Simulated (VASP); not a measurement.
# MgSc (Pm-3m) in VASP: single point with r2SCAN

Aim: the single point of MgSc with r2SCAN.

Program: VASP 6.6.1. These are calculated values, not measurements. Logs are shortened: lines on timing, memory, paths and dates and some standing lists are left out, and cuts for length are marked.

**1. The cell of the first run**

It takes space group Pm-3m (No. 221, cubic). The conventional cell has a = 3.596 Å, b = 3.596 Å, c = 3.596 Å, α = 90.00°, β = 90.00°, γ = 90.00°. Within 4.1 Å of Mg (site symmetry m-3m) lie 8 Sc at 3.11 Å and 6 Mg at 3.60 Å. Within 4.1 Å of Sc (site symmetry m-3m) lie 8 Mg at 3.11 Å and 6 Sc at 3.60 Å.

**2. Single point, r2SCAN**

POSCAR reads:

```
MgSc
1.0
    3.5964510000      0.0000000000      0.0000000000
    0.0000000000      3.5964510000      0.0000000000
    0.0000000000      0.0000000000      3.5964510000
Mg Sc
1 1
Direct
    0.0000000000      0.0000000000      0.0000000000
    0.5000000000      0.5000000000      0.5000000000
```

INCAR.step1 reads:

```
SYSTEM = MgSc
ALGO = Normal
EDIFF = 1E-5
ENCUT = 660
GGA = PE
GGA_COMPAT = .FALSE.
ISMEAR = 0
LASPH = .TRUE.
LCHARG = .FALSE.
LREAL = .FALSE.
LWAVE = .TRUE.
NBANDS = 14
NELM = 120
PREC = Accurate
SIGMA = 0.1
```

INCAR.step2 reads:

```
SYSTEM = MgSc
ALGO = Normal
EDIFF = 1E-6
ENCUT = 660
GGA_COMPAT = .FALSE.
ISIF = 2
ISMEAR = 0
ISTART = 1
LASPH = .TRUE.
LCHARG = .FALSE.
LMIXTAU = .TRUE.
LREAL = .FALSE.
LWAVE = .FALSE.
METAGGA = R2SCAN
NBANDS = 14
NELM = 120
PREC = Accurate
SIGMA = 0.1
```

KPOINTS reads:

```
k-points
0
G
  16 16 16
  0 0 0
```

Potentials or basis: VASP PAW PBE potentials, release 64 (Mg, Sc_sv).

Run with:

```bash
$ cat potpaw_PBE.64/Mg/POTCAR potpaw_PBE.64/Sc_sv/POTCAR > POTCAR
$ cp INCAR.step1 INCAR
$ mpirun -np 1 vasp_std > vasp.out
$ cp INCAR.step2 INCAR
$ mpirun -np 1 vasp_std > vasp.out
```

OUTCAR:

```text
SYSTEM = MgSc
   EDIFF = 1E-6
   ENCUT = 660
   ISIF = 2
   ISMEAR = 0
   ISTART = 1
   LASPH = .TRUE.
   LREAL = .FALSE.
   METAGGA = R2SCAN
   NELM = 120
   PREC = Accurate

 ion  position               nearest neighbor table
   1  0.000  0.000  0.000-   2 3.11   2 3.11   2 3.11   2 3.11   2 3.11   2 3.11   2 3.11   2 3.11

   2  0.500  0.500  0.500-   1 3.11   1 3.11   1 3.11   1 3.11   1 3.11   1 3.11   1 3.11   1 3.11

  LATTYP: Found a simple cubic cell.
 ALAT       =     3.5964510000

  Lattice vectors:

 A1 = (   3.5964510000,   0.0000000000,   0.0000000000)
 A2 = (   0.0000000000,   3.5964510000,   0.0000000000)
 A3 = (   0.0000000000,   0.0000000000,   3.5964510000)

Analysis of symmetry for initial positions (statically):
=====================================================================
 Subroutine PRICEL returns:
 Original cell was already a primitive cell.

 Routine SETGRP: Setting up the symmetry group for a
 simple cubic supercell.

 Subroutine GETGRP returns: Found 48 space group operations
 (whereof 48 operations were pure point group operations)
 out of a pool of 48 trial point group operations.

The static configuration has the point symmetry O_h .

Analysis of symmetry for dynamics (positions and initial velocities):
=====================================================================
 Subroutine PRICEL returns:
 Original cell was already a primitive cell.

 Routine SETGRP: Setting up the symmetry group for a
 simple cubic supercell.

 Subroutine GETGRP returns: Found 48 space group operations
 (whereof 48 operations were pure point group operations)
 out of a pool of 48 trial point group operations.

The dynamic configuration has the point symmetry O_h .

 Subroutine INISYM returns: Found 48 space group operations
 (whereof 48 operations are pure point group operations),
 and found     1 'primitive' translations

----------------------------------------------------------------------------------------

                                     Primitive cell

  volume of cell :      46.5182

  direct lattice vectors                    reciprocal lattice vectors
     3.596451000  0.000000000  0.000000000     0.278051891  0.000000000  0.000000000
     0.000000000  3.596451000  0.000000000     0.000000000  0.278051891  0.000000000
     0.000000000  0.000000000  3.596451000     0.000000000  0.000000000  0.278051891

  length of vectors
     3.596451000  3.596451000  3.596451000     0.278051891  0.278051891  0.278051891

  position of ions in fractional coordinates (direct lattice)
     0.000000000  0.000000000  0.000000000
     0.500000000  0.500000000  0.500000000

  ion indices of the primitive-cell ions
   primitive index   ion index
                 1           1
                 2           2

----------------------------------------------------------------------------------------

 KPOINTS: k-points

Automatic generation of k-mesh.
 Grid dimensions read from file:
 generate k-points for:   16   16   16

 Generating k-lattice:

  Cartesian coordinates                     Fractional coordinates (reciprocal lattice)
     0.017378243  0.000000000  0.000000000     0.062500000  0.000000000  0.000000000
     0.000000000  0.017378243  0.000000000     0.000000000  0.062500000  0.000000000
     0.000000000  0.000000000  0.017378243     0.000000000  0.000000000  0.062500000

  Length of vectors
     0.017378243  0.017378243  0.017378243

  Shift w.r.t. Gamma in fractional coordinates (k-lattice)
     0.000000000  0.000000000  0.000000000

 Subroutine IBZKPT returns following result:
 ===========================================

 Found    165 irreducible k-points:

 Following reciprocal coordinates:
            Coordinates               Weight
  0.000000  0.000000  0.000000      1.000000
  0.062500  0.000000  0.000000      6.000000
  0.125000  0.000000  0.000000      6.000000
  0.187500  0.000000  0.000000      6.000000
  0.250000  0.000000  0.000000      6.000000
  0.312500  0.000000  0.000000      6.000000
[... 16 lines left out ...]
  0.437500  0.125000  0.000000     24.000000
  0.500000  0.125000  0.000000     12.000000
 [... further k-points ...]
   k-points           NKPTS =    165   k-points in BZ     NKDIM =    165   number of bands    NBANDS=     14
   number of dos      NEDOS =    301   number of ions     NIONS =      2
   total plane-waves  NPLWV =  27000
   dimension x,y,z NGX =    30 NGY =   30 NGZ =   30
   dimension x,y,z NGXF=    60 NGYF=   60 NGZF=   60
   ions per type =               1   1
   NGX,Y,Z   is equivalent  to a cutoff of  13.87, 13.87, 13.87 a.u.
   NGXF,Y,Z  is equivalent  to a cutoff of  27.73, 27.73, 27.73 a.u.
 SYSTEM =  MgSc
   PREC   = accura    normal or accurate (medium, high low for compatibility)
   ISTART =      1    job   : 0-new  1-cont  2-samecut
   ICHARG =      0    charge: 1-file 2-atom 10-const
   ISPIN  =      1    spin polarized calculation?
   LNONCOLLINEAR =      F non collinear calculations
   LSORBIT =      F    spin-orbit coupling
   LASPH  =      T    aspherical Exc in radial PAW
   ENCUT  =  660.0 eV  48.51 Ry    6.96 a.u.   7.53  7.53  7.53*2*pi/ulx,y,z
   NELM   =    120;   NELMIN=  2; NELMDL=  0     # of ELM steps
   EDIFF  = 0.1E-05   stopping-criterion for ELM
   LREAL  =      F    real-space projection
   EDIFFG = 0.1E-04   stopping-criterion for IOM
   NSW    =      0    number of steps for IOM
   IBRION =     -1    ionic relax: 0-MD 1-quasi-New 2-CG
   NFREE  =      0    steps in history (QN), initial steepest desc. (CG)
   ISIF   =      2    stress and relaxation
   ISYM   =      2    0-nonsym 1-usesym 2-fastsym
   POTIM  = 0.5000    time-step for ionic-motion
   TEBEG  =    0.0;   TEEND  =   0.0 temperature during run
   PSTRESS=    0.0 pullay stress
   NELECT =      13.0000    total number of electrons
   NUPDOWN=      -1.0000    fix difference up-down
   EMIN   =  10.00;   EMAX   =-10.00  energy-range for DOS
   EFERMI =   0.00;   METHOD = LEGACY
   ISMEAR =     0;   SIGMA  =   0.10  broadening in eV -4-tet -1-fermi 0-gaus
   EFERMI_NEDOS =   21; number of points for ismear=-14 and -15
   IALGO  =     38    algorithm
   IMIX   =      4    mixing-type and parameters
     AMIX     =   0.40;   BMIX     =  1.00
     AMIX_MAG =   1.60;   BMIX_MAG =  1.00
  volume/ion in A,a.u.               =      23.26       156.96
  Fermi-wavevector in a.u.,A,eV,Ry     =   1.070324  2.022618 15.586736  1.145593
  Thomas-Fermi vector in A             =   2.206030
   LORBIT       =      0    0 simple, 1 ext, 2 COOP (PROOUT), +10 PAW based schemes
   METAGGA = R2SCAN    functional components
   LHFCALC =     F    Hartree Fock is set to
   AEXX    =    0.0000 exact exchange contribution
   IVDW    =     0    specifies the selected vdW correction
   LEPSILON=     F    determine dielectric tensor
   LRPA    =     F    only Hartree local field effects (RPA)
 non-spin polarized calculation
 Gauss-broadening in eV      SIGMA  =   0.10
  energy-cutoff  :      660.00
  volume of cell :       46.52
 maximum number of plane-waves:      1856
   NGX = 15   NGY = 15   NGZ = 15

 number of electron      13.0000002 magnetization

 Free energy of the ion-electron system (eV)
  ---------------------------------------------------
  ext. energy  EPLUGINS =         0.00000000
  ---------------------------------------------------
  free energy    TOTEN  =       -15.63229136 eV

  energy without entropy =      -15.62060668  energy(sigma->0) =      -15.62644902

 E-fermi :   3.1565     XC(G=0):  -9.9437

 val. band max:        3.1501251166   @ k =   0.1250   0.0625   0.0000
 cond. band min:       3.1596228182   @ k =   0.1250   0.0000   0.0000
 fundamental gap:      0.0094977015
 Fermi energy:         3.1564752312

 k-point     1 :       0.0000    0.0000    0.0000
  band No.  band energies     occupation
      1     -48.8376      2.00000
      2     -26.4408      2.00000
      3     -26.4408      2.00000
      4     -26.4408      2.00000
      5      -3.2130      2.00000
      6       3.0750      1.75105
      7       3.0750      1.75105
      8       5.7683      0.00000
      9       5.7683      0.00000
     10       5.7683      0.00000
     11       8.6016      0.00000
     12       8.6016      0.00000
     13       8.6016      0.00000
     14      11.9174      0.00000

 k-point     2 :       0.0625    0.0000    0.0000
  band No.  band energies     occupation
      1     -48.8374      2.00000
      2     -26.4442      2.00000
      3     -26.4405      2.00000
      4     -26.4405      2.00000
      5      -3.1605      2.00000
      6       3.0539      1.85295
      7       3.0966      1.60271
      8       5.6989      0.00000
      9       5.6989      0.00000
     10       5.7734      0.00000
     11       8.3185      0.00000
     12       8.7111      0.00000
     13       8.7111      0.00000
     14      11.8611      0.00000

 k-point     3 :       0.1250    0.0000    0.0000
  band No.  band energies     occupation
      1     -48.8367      2.00000
      2     -26.4537      2.00000
      3     -26.4397      2.00000
      4     -26.4397      2.00000
      5      -3.0038      2.00000
      6       2.9714      1.99113
      7       3.1596      0.96450
      8       5.5217      0.00000
      9       5.5217      0.00000
     10       5.7879      0.00000
     11       7.7273      0.00000
     12       9.0092      0.00000
     13       9.0092      0.00000
     14      11.6973      0.00000
[... 324 lines left out ...]
 k-point    23 :       0.4375    0.1250    0.0000
  band No.  band energies     occupation
      1     -48.8308      2.00000
      2     -26.5237      2.00000
      3     -26.4460      2.00000
      4     -26.4325      2.00000
      5      -0.6496      2.00000
      6       0.6834      2.00000
      7       3.7454      0.00000
      8       4.3856      0.00000
      9       4.6692      0.00000
     10       5.7205      0.00000
     11       6.6511      0.00000
     12       9.9981      0.00000
     13      10.8954      0.00000
     14      12.0792      0.00000

 k-point    24 :       0.5000    0.1250    0.0000
  band No.  band energies     occupation
      1     -48.8305      2.00000
      2     -26.5270      2.00000
      3     -26.4457      2.00000
      4     -26.4322      2.00000
      5      -0.0733      2.00000
      6       0.0717      2.00000
      7       3.7975      0.00000
      8       4.3401      0.00000
      9       4.6379      0.00000
     10       5.7271      0.00000
     11       6.6575      0.00000
     12      10.1285      0.00000
     13      10.8499      0.00000
     14      12.4736      0.00000

 [... further k-points ...]

------------------------ aborting loop because EDIFF is reached ----------------------------------------

  FORCE on cell =-STRESS in cart. coord.  units (eV):
  Direction    XX          YY          ZZ          XY          YZ          ZX
  --------------------------------------------------------------------------------------
  -------------------------------------------------------------------------------------
  Total        0.0151086      0.0151086      0.0151086     -0.0000000      0.0000000     -0.0000000
  in kB        0.5203703      0.5203703      0.5203703     -0.0000000      0.0000000     -0.0000000
  external PRESSURE =       0.5203703 kB  Pullay stress =       0.0000000 kB

 VOLUME and BASIS-vectors are now :
 -----------------------------------------------------------------------------
  energy-cutoff  :      660.00
  volume of cell :       46.52
      direct lattice vectors                 reciprocal lattice vectors
     3.596451000  0.000000000  0.000000000     0.278051891  0.000000000  0.000000000
     0.000000000  3.596451000  0.000000000     0.000000000  0.278051891  0.000000000
     0.000000000  0.000000000  3.596451000     0.000000000  0.000000000  0.278051891

 POSITION                                       TOTAL-FORCE (eV/Angst)
 -----------------------------------------------------------------------------------
      0.00000      0.00000      0.00000         0.000000      0.000000      0.000000
      1.79823      1.79823      1.79823         0.000000      0.000000      0.000000
 -----------------------------------------------------------------------------------
    total drift:                                0.000000      0.000000      0.000000

  FREE ENERGIE OF THE ION-ELECTRON SYSTEM (eV)
  ---------------------------------------------------
  free  energy   TOTEN  =       -15.6322913609 eV

  energy  without entropy=      -15.6206066770  energy(sigma->0) =      -15.62644902
```

It took 8 min on 1 thread of Intel Xeon 8481C, shared host; peak memory 0.31 GiB.

Results:

```
Free energy            : -15.6323 eV
Pressure               : 0.1 GPa
Band gap on the k mesh : zero (an odd number of electrons rules out a gap without spin polarisation)
```

Caveat: the PAW data sets were made with another functional, which shifts forces and pressure a little.
